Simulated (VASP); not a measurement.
# Si in VASP: further runs

Si is run at these levels: PBEsol-based global hybrid with 25 % exact exchange, PBEsol-based screened hybrid with 25 % exact exchange; tasks: single point.

Everything below comes from runs of VASP 6.6.1. Logs are shortened: lines on timing, memory, paths and dates and some standing lists are left out, and cuts for length are marked.

## Step 1: The cell of the first run

The typed cell holds 1 atom: a = 2.768 Å, b = 2.603 Å, c = 2.465 Å, α = 89.20°, β = 90.81°, γ = 123.94°.

## Step 2: Single point, PBEsol-based global hybrid with 25 % exact exchange

File POSCAR:

```
Si
1.0
    2.7672869365     -0.0408338252     -0.0184848845
   -1.4210582385      2.1805296712      0.0185984171
   -0.0181600368      0.0083289576      2.4646897029
Si
1
Direct
    0.0000000000      0.0000000000      0.0000000000
```

File INCAR.step1:

```
PREC = Accurate ; ENCUT = 520
EDIFF = 1E-5 ; ISMEAR = -1
SIGMA = 0.05 ; LREAL = False
LASPH = True ; NELM = 60
ALGO = Normal ; ISIF = 2
LWAVE = True ; GGA = PE
NBANDS = 8
```

File INCAR.step2:

```
PREC = Accurate ; ENCUT = 520
EDIFF = 1E-6 ; ISMEAR = -1
SIGMA = 0.05 ; LREAL = False
LASPH = True ; NELM = 60
ALGO = Normal ; ISIF = 2
LWAVE = False ; LCHARG = True
GGA = PS ; LHFCALC = True
AEXX = 0.25 ; PRECFOCK = Normal
LELF = True ; LVHAR = True
ISTART = 1 ; NBANDS = 8
```

File KPOINTS:

```
Automatic mesh
0
Gamma
  6 6 6
```

Potentials or basis: VASP PAW PBE potentials, release 64 (Si).

Launch:

```console
$ cat potpaw_PBE.64/Si/POTCAR > POTCAR
$ cp INCAR.step1 INCAR
$ mpirun -np 1 vasp_std > vasp.out
$ cp INCAR.step2 INCAR
$ mpirun -np 1 vasp_std > vasp.out
```

OUTCAR:

```text
PREC = Accurate
   ENCUT = 520
   EDIFF = 1E-6
   ISMEAR = -1
   LREAL = False
   LASPH = True
   NELM = 60
   ISIF = 2
   GGA = PS
   LHFCALC = True
   AEXX = 0.25
   PRECFOCK = Normal
   ISTART = 1

 ion  position               nearest neighbor table
   1  0.000  0.000  0.000-

  LATTYP: Found a triclinic cell.
 ALAT       =     2.7676499203
 B/A-ratio  =     0.9133993173
 C/A-ratio  =     0.8905644673
 COS(alpha) =     0.0010185269
 COS(beta)  =     0.0140954212
 COS(gamma) =     0.5199755553

  Lattice vectors:

 A1 = (  -2.7672869365,   0.0408338252,   0.0184848845)
 A2 = (  -1.3462286980,  -2.1396958460,  -0.0001135326)
 A3 = (  -0.0181600368,   0.0083289576,   2.4646897029)

Analysis of symmetry for initial positions (statically):
=====================================================================
 Subroutine PRICEL returns:
 Original cell was already a primitive cell.

 Routine SETGRP: Setting up the symmetry group for a
 triclinic supercell.

 Subroutine GETGRP returns: Found  2 space group operations
 (whereof  2 operations were pure point group operations)
 out of a pool of  2 trial point group operations.

The static configuration has the point symmetry S_2 .

Analysis of symmetry for dynamics (positions and initial velocities):
=====================================================================
 Subroutine PRICEL returns:
 Original cell was already a primitive cell.

 Routine SETGRP: Setting up the symmetry group for a
 triclinic supercell.

 Subroutine GETGRP returns: Found  2 space group operations
 (whereof  2 operations were pure point group operations)
 out of a pool of  2 trial point group operations.

The dynamic configuration has the point symmetry S_2 .

 Subroutine INISYM returns: Found  2 space group operations
 (whereof  2 operations are pure point group operations),
 and found     1 'primitive' translations

----------------------------------------------------------------------------------------

                                     Primitive cell

  volume of cell :      14.7284

  direct lattice vectors                    reciprocal lattice vectors
     2.767286937 -0.040833825 -0.018484884     0.364886038  0.237781333  0.001884973
    -1.421058238  2.180529671  0.018598417     0.006822805  0.463063532 -0.001514566
    -0.018160037  0.008328958  2.464689703     0.002685118 -0.001710921  0.405756153

  length of vectors
     2.767649920  2.602779681  2.464770677     0.435528800  0.463116270  0.405768644

  position of ions in fractional coordinates (direct lattice)
     0.000000000  0.000000000  0.000000000

  ion indices of the primitive-cell ions
   primitive index   ion index
                 1           1

----------------------------------------------------------------------------------------

 KPOINTS: Automatic mesh

Automatic generation of k-mesh.
 Grid dimensions read from file:
 generate k-points for:    6    6    6

 Generating k-lattice:

  Cartesian coordinates                     Fractional coordinates (reciprocal lattice)
     0.060814340  0.039630222  0.000314162     0.166666667 -0.000000000  0.000000000
     0.001137134  0.077177255 -0.000252428    -0.000000000  0.166666667  0.000000000
     0.000447520 -0.000285153  0.067626025    -0.000000000  0.000000000  0.166666667

  Length of vectors
     0.072588133  0.077186045  0.067628107

  Shift w.r.t. Gamma in fractional coordinates (k-lattice)
     0.000000000  0.000000000  0.000000000

 Subroutine IBZKPT returns following result:
 ===========================================

 Found    112 irreducible k-points:

 Following reciprocal coordinates:
            Coordinates               Weight
  0.000000  0.000000  0.000000      1.000000
  0.166667 -0.000000  0.000000      2.000000
  0.333333 -0.000000 -0.000000      2.000000
  0.500000 -0.000000  0.000000      1.000000
 -0.000000  0.166667  0.000000      2.000000
  0.166667  0.166667  0.000000      2.000000
[... 16 lines left out ...]
  0.333333 -0.000000  0.166667      2.000000
  0.500000 -0.000000  0.166667      2.000000
 [... further k-points ...]
   k-points           NKPTS =    112   k-points in BZ     NKDIM =    216   number of bands    NBANDS=      8
   number of dos      NEDOS =    301   number of ions     NIONS =      1
   total plane-waves  NPLWV =   8640
   dimension x,y,z NGX =    24 NGY =   20 NGZ =   18
   dimension x,y,z NGXF=    48 NGYF=   40 NGZF=   36
   ions per type =               1
   NGX,Y,Z   is equivalent  to a cutoff of  14.42, 12.77, 12.14 a.u.
   NGXF,Y,Z  is equivalent  to a cutoff of  28.83, 25.55, 24.28 a.u.
 SYSTEM =  unknown system
   PREC   = accura    normal or accurate (medium, high low for compatibility)
   ISTART =      1    job   : 0-new  1-cont  2-samecut
   ICHARG =      0    charge: 1-file 2-atom 10-const
   ISPIN  =      1    spin polarized calculation?
   LNONCOLLINEAR =      F non collinear calculations
   LSORBIT =      F    spin-orbit coupling
   LASPH  =      T    aspherical Exc in radial PAW
   ENCUT  =  520.0 eV  38.22 Ry    6.18 a.u.   5.15  4.84  4.58*2*pi/ulx,y,z
   NELM   =     60;   NELMIN=  2; NELMDL=  0     # of ELM steps
   EDIFF  = 0.1E-05   stopping-criterion for ELM
   LREAL  =      F    real-space projection
   EDIFFG = 0.1E-04   stopping-criterion for IOM
   NSW    =      0    number of steps for IOM
   IBRION =     -1    ionic relax: 0-MD 1-quasi-New 2-CG
   NFREE  =      0    steps in history (QN), initial steepest desc. (CG)
   ISIF   =      2    stress and relaxation
   ISYM   =      3    0-nonsym 1-usesym 2-fastsym
   POTIM  = 0.5000    time-step for ionic-motion
   TEBEG  =    0.0;   TEEND  =   0.0 temperature during run
   PSTRESS=    0.0 pullay stress
   NELECT =       4.0000    total number of electrons
   NUPDOWN=      -1.0000    fix difference up-down
   EMIN   =  10.00;   EMAX   =-10.00  energy-range for DOS
   EFERMI =   0.00;   METHOD = LEGACY
   ISMEAR =    -1;   SIGMA  =   0.05  broadening in eV -4-tet -1-fermi 0-gaus
   EFERMI_NEDOS =   21; number of points for ismear=-14 and -15
   IALGO  =     38    algorithm
   IMIX   =      1    mixing-type and parameters
     AMIX     =   0.40;   BMIX     =  1.00
     AMIX_MAG =   1.60;   BMIX_MAG =  1.00
  volume/ion in A,a.u.               =      14.73        99.39
  Fermi-wavevector in a.u.,A,eV,Ry     =   1.060173  2.003436 15.292491  1.123966
  Thomas-Fermi vector in A             =   2.195544
   LORBIT       =      0    0 simple, 1 ext, 2 COOP (PROOUT), +10 PAW based schemes
   GGA     = PS    functional components
   LHFCALC =     T    Hartree Fock is set to
   PRECFOCK=normal    Normal, Fast or Accurate (Low or Medium for compatibility)
   ENCUT4O =  -1.0   cutoff for four orbital integrals eV
   NKREDX  =     1    reduce k-point grid by
   NKREDY  =     1    reduce k-point grid by
   NKREDZ  =     1    reduce k-point grid by
   AEXX    =    0.2500 exact exchange contribution
   HFSCREEN=    0.0000 screening length (either q_TF or 0.3 A-1)
   HFSCREENC=   0.0000 screening length for correlation (either q_TF or 0.3 A-1)
   ENCUTFOCK=  -1.0 apply spherical cutoff to Coloumb kernel
   IVDW    =     0    specifies the selected vdW correction
   LEPSILON=     F    determine dielectric tensor
   LRPA    =     F    only Hartree local field effects (RPA)
 non-spin polarized calculation
  energy-cutoff  :      520.00
  volume of cell :       14.73
 maximum number of plane-waves:       408
 NGX is ok and might be reduce to    24
  NGX = 16; NGY = 16; NGZ = 14

 number of electron       4.0000000 magnetization

 Free energy of the ion-electron system (eV)
  ---------------------------------------------------
  ext. energy  EPLUGINS =         0.00000000
  ---------------------------------------------------
  free energy    TOTEN  =        -6.68150164 eV

  energy without entropy =       -6.68147613  energy(sigma->0) =       -6.68148888

 E-fermi :   9.9572     XC(G=0):  -8.7413

 val. band max:        9.6326288142   @ k =   0.5000   0.1667   0.0000
 cond. band min:      10.2772915895   @ k =   0.1667  -0.3333   0.1667
 fundamental gap:      0.6446627753
 Fermi energy:         9.9572216981

 k-point     1 :       0.0000    0.0000    0.0000
  band No.  band energies     occupation
      1      -6.8283      2.00000
      2      18.2826      0.00000
      3      18.8974      0.00000
      4      20.0382      0.00000
      5      21.5033      0.00000
      6      22.0116      0.00000
      7      25.2012      0.00000
      8      29.6119      0.00000

 k-point     2 :       0.1667   -0.0000    0.0000
  band No.  band energies     occupation
      1      -5.9872      2.00000
      2      14.2242      0.00000
      3      17.9773      0.00000
      4      19.5646      0.00000
      5      19.9230      0.00000
      6      24.0339      0.00000
      7      26.5901      0.00000
      8      33.0546      0.00000

 k-point     3 :       0.3333   -0.0000   -0.0000
  band No.  band energies     occupation
      1      -3.4771      2.00000
      2       6.6509      2.00000
      3      16.6961      0.00000
      4      18.5146      0.00000
      5      21.5587      0.00000
      6      25.2677      0.00000
      7      29.7982      0.00000
      8      31.3172      0.00000

 k-point     4 :       0.5000   -0.0000    0.0000
  band No.  band energies     occupation
      1       0.2084      2.00000
      2       1.2792      2.00000
      3      16.4197      0.00000
      4      17.6034      0.00000
      5      23.9270      0.00000
      6      26.2736      0.00000
      7      27.9473      0.00000
      8      29.8544      0.00000

 k-point     5 :      -0.0000    0.1667    0.0000
  band No.  band energies     occupation
      1      -5.8756      2.00000
      2      15.7143      0.00000
      3      16.7190      0.00000
      4      19.4353      0.00000
      5      19.6689      0.00000
      6      22.8012      0.00000
      7      26.4766      0.00000
      8      32.0672      0.00000
[... 177 lines left out ...]
 k-point    22 :       0.1667   -0.0000    0.1667
  band No.  band energies     occupation
      1      -5.2574      2.00000
      2      12.2118      0.00000
      3      15.6819      0.00000
      4      18.8456      0.00000
      5      22.9145      0.00000
      6      26.4938      0.00000
      7      28.4965      0.00000
      8      30.6952      0.00000

 k-point    23 :       0.3333   -0.0000    0.1667
  band No.  band energies     occupation
      1      -2.7383      2.00000
      2       7.2250      2.00000
      3      14.9104      0.00000
      4      17.4534      0.00000
      5      20.5351      0.00000
      6      25.2163      0.00000
      7      30.3144      0.00000
      8      32.3454      0.00000

 k-point    24 :       0.5000   -0.0000    0.1667
  band No.  band energies     occupation
      1       0.9376      2.00000
      2       1.9577      2.00000
      3      16.5196      0.00000
      4      17.0300      0.00000
      5      20.5512      0.00000
      6      21.2943      0.00000
      7      31.7773      0.00000
      8      32.5727      0.00000

 [... further k-points ...]

------------------------ aborting loop because EDIFF is reached ----------------------------------------

  FORCE on cell =-STRESS in cart. coord.  units (eV):
  Direction    XX          YY          ZZ          XY          YZ          ZX
  --------------------------------------------------------------------------------------
  -------------------------------------------------------------------------------------
  Total       -0.0199948     -0.0251542     -0.0280413     -0.0020253     -0.0009427      0.0003007
  in kB       -2.1750680     -2.7363213     -3.0503798     -0.2203153     -0.1025500      0.0327084
  external PRESSURE =      -2.6539231 kB  Pullay stress =       0.0000000 kB

 VOLUME and BASIS-vectors are now :
 -----------------------------------------------------------------------------
  energy-cutoff  :      520.00
  volume of cell :       14.73
      direct lattice vectors                 reciprocal lattice vectors
     2.767286937 -0.040833825 -0.018484884     0.364886038  0.237781333  0.001884973
    -1.421058238  2.180529671  0.018598417     0.006822805  0.463063532 -0.001514566
    -0.018160037  0.008328958  2.464689703     0.002685118 -0.001710921  0.405756153

 POSITION                                       TOTAL-FORCE (eV/Angst)
 -----------------------------------------------------------------------------------
      0.00000      0.00000      0.00000        -0.000000      0.000000      0.000000
 -----------------------------------------------------------------------------------
    total drift:                                0.000000      0.000000      0.000000

  FREE ENERGIE OF THE ION-ELECTRON SYSTEM (eV)
  ---------------------------------------------------
  free  energy   TOTEN  =        -6.6815016420 eV

  energy  without entropy=       -6.6814761271  energy(sigma->0) =       -6.68148888
```

Run time: 7.8 min. Hardware: 1 thread of Intel Xeon Platinum 8259CL at 2.50GHz (Skylake/Cascade Lake), shared host; peak memory 0.13 GiB.

What came out:

```yaml
Free_energy: -6.6815 eV
Pressure: -0.3 GPa
Band_gap_on_the_k_mesh: zero (bands 2 and 3 overlap by 13.72 eV)
```

Levels at points of the mesh, in eV from the Fermi level:
```csv
k point,band 1,band 2,band 3,band 4,band 5,band 6,band 7
"(0.00, 0.00, 0.00)",-16.79,8.33,8.94,10.08,11.55,12.05,15.24
"(0.50, 0.00, 0.00)",-9.75,-8.68,6.46,7.65,13.97,16.32,17.99
"(0.00, 0.50, 0.00)",-8.40,-8.17,3.42,5.58,14.92,16.64,18.91
"(0.50, 0.50, 0.00)",-10.40,-8.85,7.71,8.36,13.47,16.22,17.89
"(0.00, 0.00, 0.50)",-11.26,-9.11,13.96,14.51,15.94,16.77,18.26
"(0.50, 0.00, 0.50)",-4.27,-3.50,-2.96,1.63,10.47,13.75,14.25
"(0.00, 0.50, 0.50)",-3.81,-2.53,-1.28,2.15,7.61,11.41,11.97
"(0.50, 0.50, 0.50)",-4.45,-3.91,-3.82,1.45,11.68,14.89,15.02
```

Caveat: the k points lie up to 0.46 Å⁻¹ apart, too coarse for converged energies and pressures of a metal; the PAW data sets were made with another functional, which shifts forces and pressure a little.

## Step 3: Single point, PBEsol-based screened hybrid with 25 % exact exchange

This run uses another cell than the first one, of 14.85 Å³/atom.

File POSCAR:

```
Si
1.0
    2.8405459701      0.0024290860     -0.0039446262
   -1.4226670693      2.1385543156      0.0029097164
   -0.0042540513     -0.0010387008      2.4426988040
Si
1
Direct
    0.0000000000      0.0000000000      0.0000000000
```

File INCAR.step1:

```
SYSTEM = Si
PREC = Accurate
ENCUT = 520
EDIFF = 1E-5
ISMEAR = -1
SIGMA = 0.05
LREAL = .FALSE.
LASPH = .TRUE.
NELM = 60
ALGO = Normal
ISIF = 2
LWAVE = .TRUE.
NBANDS = 8
GGA = PE
```

File INCAR.step2:

```
SYSTEM = Si
PREC = Accurate
ENCUT = 520
EDIFF = 1E-7
ISMEAR = -1
SIGMA = 0.05
LREAL = .FALSE.
LASPH = .TRUE.
NELM = 60
ALGO = Normal
ISIF = 2
LWAVE = .FALSE.
LCHARG = .TRUE.
GGA = PS
LHFCALC = .TRUE.
AEXX = 0.25
HFSCREEN = 0.207
PRECFOCK = Normal
LELF = .TRUE.
LVHAR = .TRUE.
NBANDS = 8
ISTART = 1
```

File KPOINTS:

```
regular mesh
0
G
  6 6 6
  0 0 0
```

Potentials or basis: VASP PAW PBE potentials, release 64 (Si).

Launch:

```console
$ cat potpaw_PBE.64/Si/POTCAR > POTCAR
$ cp INCAR.step1 INCAR
$ mpirun -np 1 vasp_std > vasp.out
$ cp INCAR.step2 INCAR
$ mpirun -np 1 vasp_std > vasp.out
```

It took 10 min on 1 thread of Intel Xeon Platinum 8259CL at 2.50GHz (Skylake/Cascade Lake), shared host; peak memory 0.23 GiB.

The run converged. Its results:

```yaml
Free_energy: -6.1676 eV
Pressure: -0.1 GPa
Band_gap_on_the_k_mesh: zero (bands 2 and 3 overlap by 12.90 eV)
```

Stress tensor (GPa, compression positive):
```
-0.02  0.01  0.01
 0.01 -0.12  0.00
 0.01  0.00 -0.21
```

Levels at points of the mesh, in eV from the Fermi level:
```
           k point  band 1  band 2  band 3  band 4  band 5
(0.00, 0.00, 0.00)  -16.09    8.23    9.22    9.40   10.70
(0.50, 0.00, 0.00)   -9.73   -8.17    7.05    7.94   13.74
(0.00, 0.50, 0.00)   -7.56   -7.37    2.31    4.72   15.26
(0.50, 0.50, 0.00)   -9.74   -8.18    7.06    7.95   13.74
(0.00, 0.00, 0.50)  -10.38   -8.41   13.45   13.84   15.12
(0.50, 0.00, 0.50)   -3.60   -3.40   -2.91    1.37   11.18
(0.00, 0.50, 0.50)   -2.92   -1.87   -0.28    2.17    6.63
(0.50, 0.50, 0.50)   -3.60   -3.41   -2.91    1.37   11.19
```

Caveat: the k points lie up to 0.44 Å⁻¹ apart, too coarse for converged energies and pressures of a metal; the PAW data sets were made with another functional, which shifts forces and pressure a little.
